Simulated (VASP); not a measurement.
# Rb2YAgF6 (Fm-3m) in VASP: single point with PBEsol

Aim: the single point of Rb2YAgF6 with PBEsol.

Everything below comes from runs of VASP 6.6.1. Logs are shortened: lines on timing, memory, paths and dates and some standing lists are left out, and cuts for length are marked.

## (1) The cell of the first run

Symmetry: Fm-3m, No. 225, cubic system. Conventional cell: a = 9.087 Å, b = 9.087 Å, c = 9.087 Å, α = 90.00°, β = 90.00°, γ = 90.00°. Within 4.2 Å of Rb (site symmetry -43m) lie 12 F at 3.21 Å and 4 Y at 3.93 Å and 4 Ag at 3.93 Å. Within 2.8 Å of Y (site symmetry m-3m) lie 6 F at 2.15 Å. Within 3.2 Å of Ag (site symmetry m-3m) lie 6 F at 2.39 Å. F (site symmetry 4mm) has 1 Y at 2.15 Å and 1 Ag at 2.39 Å within 2.8 Å.

## (2) Single point, PBEsol

POSCAR

```
Rb2YAgF6
1.0
    0.0000000000      4.5432550000      4.5432550000
    4.5432550000      0.0000000000      4.5432550000
    4.5432550000      4.5432550000      0.0000000000
Rb Y Ag F
2 1 1 6
Direct
    0.7500000000      0.7500000000      0.7500000000
    0.2500000000      0.2500000000      0.2500000000
    0.5000000000      0.5000000000      0.5000000000
    0.0000000000      0.0000000000      0.0000000000
    0.7369960000      0.2630040000      0.2630040000
    0.2630040000      0.2630040000      0.7369960000
    0.2630040000      0.7369960000      0.7369960000
    0.2630040000      0.7369960000      0.2630040000
    0.7369960000      0.2630040000      0.7369960000
    0.7369960000      0.7369960000      0.2630040000
```

INCAR.step1

```
PREC = Accurate
ENCUT = 520
EDIFF = 1E-7
ISMEAR = 0
SIGMA = 0.01
LREAL = False
LASPH = True
NELM = 60
ALGO = Normal
ISIF = 2
LWAVE = False
LCHARG = True
LMAXMIX = 4
GGA = PS
NBANDS = 52
```

KPOINTS.step1

```
Automatic mesh
0
Gamma
  4 4 4
```

INCAR.step2

```
PREC = Accurate
ENCUT = 520
EDIFF = 1E-7
ISMEAR = -5
SIGMA = 0.01
LREAL = False
LASPH = True
NELM = 60
ALGO = Normal
ISIF = 2
LWAVE = False
LCHARG = False
LMAXMIX = 4
GGA = PS
LORBIT = 11
NEDOS = 2001
ICHARG = 11
```

KPOINTS.step2

```
Automatic mesh
0
Gamma
  6 6 6
```

Potentials or basis: VASP PAW PBE potentials, release 64 (Rb_sv, Y_sv, Ag, F).

The run is started by

```
$ cat potpaw_PBE.64/Rb_sv/POTCAR potpaw_PBE.64/Y_sv/POTCAR potpaw_PBE.64/Ag/POTCAR potpaw_PBE.64/F/POTCAR > POTCAR
$ cp INCAR.step1 INCAR
$ cp KPOINTS.step1 KPOINTS
$ mpirun -np 1 vasp_std > vasp.out
$ cp INCAR.step2 INCAR
$ cp KPOINTS.step2 KPOINTS
$ mpirun -np 1 vasp_std > vasp.out
```

OUTCAR:

```text
PREC = Accurate
   ENCUT = 520
   EDIFF = 1E-7
   ISMEAR = -5
   LREAL = False
   LASPH = True
   NELM = 60
   ISIF = 2
   GGA = PS
   LORBIT = 11
   ICHARG = 11

 ion  position               nearest neighbor table
   1  0.750  0.750  0.750-   6 3.21   7 3.21   8 3.21   5 3.21   6 3.21   9 3.21   5 3.21   8 3.21
                            10 3.21   7 3.21   9 3.21  10 3.21   3 3.93   4 3.93   3 3.93   3 3.93
   2  0.250  0.250  0.250-   5 3.21   6 3.21   8 3.21   6 3.21   7 3.21   9 3.21   7 3.21   8 3.21
                            10 3.21   5 3.21   9 3.21  10 3.21   3 3.93   4 3.93   4 3.93   3 3.93
   3  0.500  0.500  0.500-   5 2.15   6 2.15   7 2.15   8 2.15   9 2.15  10 2.15   2 3.93   2 3.93
                             1 3.93   2 3.93   2 3.93   1 3.93   1 3.93   1 3.93
   4  0.000  0.000  0.000-   5 2.39   6 2.39   7 2.39   8 2.39   9 2.39  10 2.39   1 3.93   1 3.93
                             1 3.93   2 3.93   1 3.93   2 3.93   2 3.93   2 3.93
   5  0.737  0.263  0.263-   3 2.15   4 2.39   2 3.21   2 3.21   1 3.21   1 3.21
   6  0.263  0.263  0.737-   3 2.15   4 2.39   2 3.21   2 3.21   1 3.21   1 3.21
   7  0.263  0.737  0.737-   3 2.15   4 2.39   1 3.21   2 3.21   2 3.21   1 3.21
   8  0.263  0.737  0.263-   3 2.15   4 2.39   2 3.21   2 3.21   1 3.21   1 3.21
   9  0.737  0.263  0.737-   3 2.15   4 2.39   1 3.21   2 3.21   2 3.21   1 3.21
  10  0.737  0.737  0.263-   3 2.15   4 2.39   1 3.21   2 3.21   2 3.21   1 3.21

  LATTYP: Found a face centered cubic cell.
 ALAT       =     9.0865100000

  Lattice vectors:

 A1 = (   0.0000000000,   4.5432550000,   4.5432550000)
 A2 = (   4.5432550000,   0.0000000000,   4.5432550000)
 A3 = (   4.5432550000,   4.5432550000,   0.0000000000)

Analysis of symmetry for initial positions (statically):
=====================================================================
 Subroutine PRICEL returns:
 Original cell was already a primitive cell.

 Routine SETGRP: Setting up the symmetry group for a
 face centered cubic supercell.

 Subroutine GETGRP returns: Found 48 space group operations
 (whereof 48 operations were pure point group operations)
 out of a pool of 48 trial point group operations.

The static configuration has the point symmetry O_h .

Analysis of symmetry for dynamics (positions and initial velocities):
=====================================================================
 Subroutine PRICEL returns:
 Original cell was already a primitive cell.

 Routine SETGRP: Setting up the symmetry group for a
 face centered cubic supercell.

 Subroutine GETGRP returns: Found 48 space group operations
 (whereof 48 operations were pure point group operations)
 out of a pool of 48 trial point group operations.

The dynamic configuration has the point symmetry O_h .

 Subroutine INISYM returns: Found 48 space group operations
 (whereof 48 operations are pure point group operations),
 and found     1 'primitive' translations

----------------------------------------------------------------------------------------

                                     Primitive cell

  volume of cell :     187.5562

  direct lattice vectors                    reciprocal lattice vectors
     0.000000000  4.543255000  4.543255000    -0.110053255  0.110053255  0.110053255
     4.543255000  0.000000000  4.543255000     0.110053255 -0.110053255  0.110053255
     4.543255000  4.543255000  0.000000000     0.110053255  0.110053255 -0.110053255

  length of vectors
     6.425132838  6.425132838  6.425132838     0.190617829  0.190617829  0.190617829

  position of ions in fractional coordinates (direct lattice)
     0.750000000  0.750000000  0.750000000
     0.250000000  0.250000000  0.250000000
     0.500000000  0.500000000  0.500000000
     0.000000000  0.000000000  0.000000000
     0.736996000  0.263004000  0.263004000
     0.263004000  0.263004000  0.736996000
     0.263004000  0.736996000  0.736996000
     0.263004000  0.736996000  0.263004000
     0.736996000  0.263004000  0.736996000
     0.736996000  0.736996000  0.263004000

  ion indices of the primitive-cell ions
   primitive index   ion index
[... 30 lines left out ...]
     0.000000000  0.000000000  0.000000000

 TETIRR: Found     35 inequivalent tetrahedra from     1296

 Subroutine IBZKPT returns following result:
 ===========================================

 Found     16 irreducible k-points:

 Following reciprocal coordinates:
            Coordinates               Weight
  0.000000  0.000000  0.000000      1.000000
  0.166667  0.000000  0.000000      8.000000
  0.333333  0.000000  0.000000      8.000000
  0.500000  0.000000  0.000000      4.000000
  0.166667  0.166667  0.000000      6.000000
  0.333333  0.166667  0.000000     24.000000
[... 8 lines left out ...]
 -0.333333  0.333333  0.166667     24.000000
 -0.333333  0.500000  0.166667     12.000000
   k-points           NKPTS =     16   k-points in BZ     NKDIM =     16   number of bands    NBANDS=     49
   number of dos      NEDOS =   2001   number of ions     NIONS =     10
   total plane-waves  NPLWV = 110592
   dimension x,y,z NGX =    48 NGY =   48 NGZ =   48
   dimension x,y,z NGXF=    96 NGYF=   96 NGZF=   96
   ions per type =               2   1   1   6
   NGX,Y,Z   is equivalent  to a cutoff of  12.42, 12.42, 12.42 a.u.
   NGXF,Y,Z  is equivalent  to a cutoff of  24.84, 24.84, 24.84 a.u.
 SYSTEM =  unknown system
   PREC   = accura    normal or accurate (medium, high low for compatibility)
   ISTART =      0    job   : 0-new  1-cont  2-samecut
   ICHARG =     11    charge: 1-file 2-atom 10-const
   ISPIN  =      1    spin polarized calculation?
   LNONCOLLINEAR =      F non collinear calculations
   LSORBIT =      F    spin-orbit coupling
   LASPH  =      T    aspherical Exc in radial PAW
   ENCUT  =  520.0 eV  38.22 Ry    6.18 a.u.  11.95 11.95 11.95*2*pi/ulx,y,z
   NELM   =     60;   NELMIN=  2; NELMDL=  0     # of ELM steps
   EDIFF  = 0.1E-06   stopping-criterion for ELM
   LREAL  =      F    real-space projection
   EDIFFG = 0.1E-05   stopping-criterion for IOM
   NSW    =      0    number of steps for IOM
   IBRION =     -1    ionic relax: 0-MD 1-quasi-New 2-CG
   NFREE  =      0    steps in history (QN), initial steepest desc. (CG)
   ISIF   =      2    stress and relaxation
   ISYM   =      2    0-nonsym 1-usesym 2-fastsym
   POTIM  = 0.5000    time-step for ionic-motion
   TEBEG  =    0.0;   TEEND  =   0.0 temperature during run
   PSTRESS=    0.0 pullay stress
   NELECT =      82.0000    total number of electrons
   NUPDOWN=      -1.0000    fix difference up-down
   EMIN   =  10.00;   EMAX   =-10.00  energy-range for DOS
   EFERMI =   0.00;   METHOD = LEGACY
   ISMEAR =    -5;   SIGMA  =   0.01  broadening in eV -4-tet -1-fermi 0-gaus
   EFERMI_NEDOS =   21; number of points for ismear=-14 and -15
   IALGO  =     38    algorithm
   IMIX   =      4    mixing-type and parameters
     AMIX     =   0.40;   BMIX     =  1.00
     AMIX_MAG =   1.60;   BMIX_MAG =  1.00
  volume/ion in A,a.u.               =      18.76       126.57
  Fermi-wavevector in a.u.,A,eV,Ry     =   1.242517  2.348017 21.005334  1.543848
  Thomas-Fermi vector in A             =   2.376868
   LORBIT       =     11    0 simple, 1 ext, 2 COOP (PROOUT), +10 PAW based schemes
   GGA     = PS    functional components
   LHFCALC =     F    Hartree Fock is set to
   AEXX    =    0.0000 exact exchange contribution
   IVDW    =     0    specifies the selected vdW correction
   LEPSILON=     F    determine dielectric tensor
   LRPA    =     F    only Hartree local field effects (RPA)
 non-spin polarized calculation
 Fermi weights with tetrahedron method with Bloechl corrections
  energy-cutoff  :      520.00
  volume of cell :      187.56
 maximum number of plane-waves:      5084

 number of electron      82.0000000 magnetization

 Free energy of the ion-electron system (eV)
  ---------------------------------------------------
  ext. energy  EPLUGINS =         0.00000000
  ---------------------------------------------------
  free energy    TOTEN  =       -53.00919855 eV

  energy without entropy =      -53.00919855  energy(sigma->0) =      -53.00919855

 E-fermi :   0.4917     XC(G=0):  -8.9690

 val. band max:        0.4829500726   @ k =   0.5000   0.0000   0.0000
 cond. band min:       3.1223526848   @ k =   0.0000   0.0000   0.0000
 fundamental gap:      2.6394026122
 Fermi energy:         0.4916676732

 k-point     1 :       0.0000    0.0000    0.0000
  band No.  band energies     occupation
      1     -40.1827      2.00000
      2     -25.2805      2.00000
      3     -25.2540      2.00000
      4     -22.4868      2.00000
      5     -22.4868      2.00000
      6     -22.4868      2.00000
[... 821 lines left out ...]
     48       7.0198      0.00000
     49       7.6604      0.00000

------------------------ aborting loop because EDIFF is reached ----------------------------------------

  FORCE on cell =-STRESS in cart. coord.  units (eV):
  Direction    XX          YY          ZZ          XY          YZ          ZX
  --------------------------------------------------------------------------------------
  -------------------------------------------------------------------------------------
  Total       -0.5773264     -0.5773264     -0.5773264      0.0000000      0.0000000      0.0000000
  in kB       -4.9317457     -4.9317457     -4.9317457      0.0000000      0.0000000      0.0000000
  external PRESSURE =      -4.9317457 kB  Pullay stress =       0.0000000 kB

 VOLUME and BASIS-vectors are now :
 -----------------------------------------------------------------------------
  energy-cutoff  :      520.00
  volume of cell :      187.56
      direct lattice vectors                 reciprocal lattice vectors
     0.000000000  4.543255000  4.543255000    -0.110053255  0.110053255  0.110053255
     4.543255000  0.000000000  4.543255000     0.110053255 -0.110053255  0.110053255
     4.543255000  4.543255000  0.000000000     0.110053255  0.110053255 -0.110053255

 POSITION                                       TOTAL-FORCE (eV/Angst)
 -----------------------------------------------------------------------------------
      6.81488      6.81488      6.81488         0.000000     -0.000000     -0.000000
      2.27163      2.27163      2.27163         0.000000     -0.000000      0.000000
      4.54326      4.54326      4.54326         0.000000     -0.000000     -0.000000
      0.00000      0.00000      0.00000         0.000000     -0.000000      0.000000
      2.38979      4.54326      4.54326         0.094136     -0.000000      0.000000
      4.54326      4.54326      2.38979         0.000000     -0.000000      0.094136
      6.69672      4.54326      4.54326        -0.094136     -0.000000      0.000000
      4.54326      2.38979      4.54326         0.000000      0.094136      0.000000
      4.54326      6.69672      4.54326         0.000000     -0.094136      0.000000
      4.54326      4.54326      6.69672         0.000000     -0.000000     -0.094136
 -----------------------------------------------------------------------------------
    total drift:                                0.000000      0.000000      0.000000

  FREE ENERGIE OF THE ION-ELECTRON SYSTEM (eV)
  ---------------------------------------------------
  free  energy   TOTEN  =       -53.0091985521 eV

  energy  without entropy=      -53.0091985521  energy(sigma->0) =      -53.00919855

 total charge

# of ion       s       p       d       f       tot
--------------------------------------------------
    1        1.931   5.355   0.013   0.000   7.299
    2        1.931   5.355   0.013   0.000   7.299
    3        2.184   6.566   1.053   0.216  10.019
    4        0.143   0.126   9.447   0.000   9.716
    5        1.733   4.340   0.000   0.000   6.073
    6        1.733   4.340   0.000   0.000   6.073
    7        1.733   4.340   0.000   0.000   6.073
    8        1.733   4.340   0.000   0.000   6.073
    9        1.733   4.340   0.000   0.000   6.073
   10        1.733   4.340   0.000   0.000   6.073
--------------------------------------------------
tot         16.589  43.439  10.526   0.216  70.770
```

Wall time 4.2 min (1 thread of AMD EPYC 7R43 (Zen 3), shared host); peak memory 0.35 GiB.

Results:

* Valence electrons inside the program's atomic spheres: Rb 7.30; Y 10.02; Ag 9.72; F 6.07

Caveat: the PAW data sets were made with another functional, which shifts forces and pressure a little.
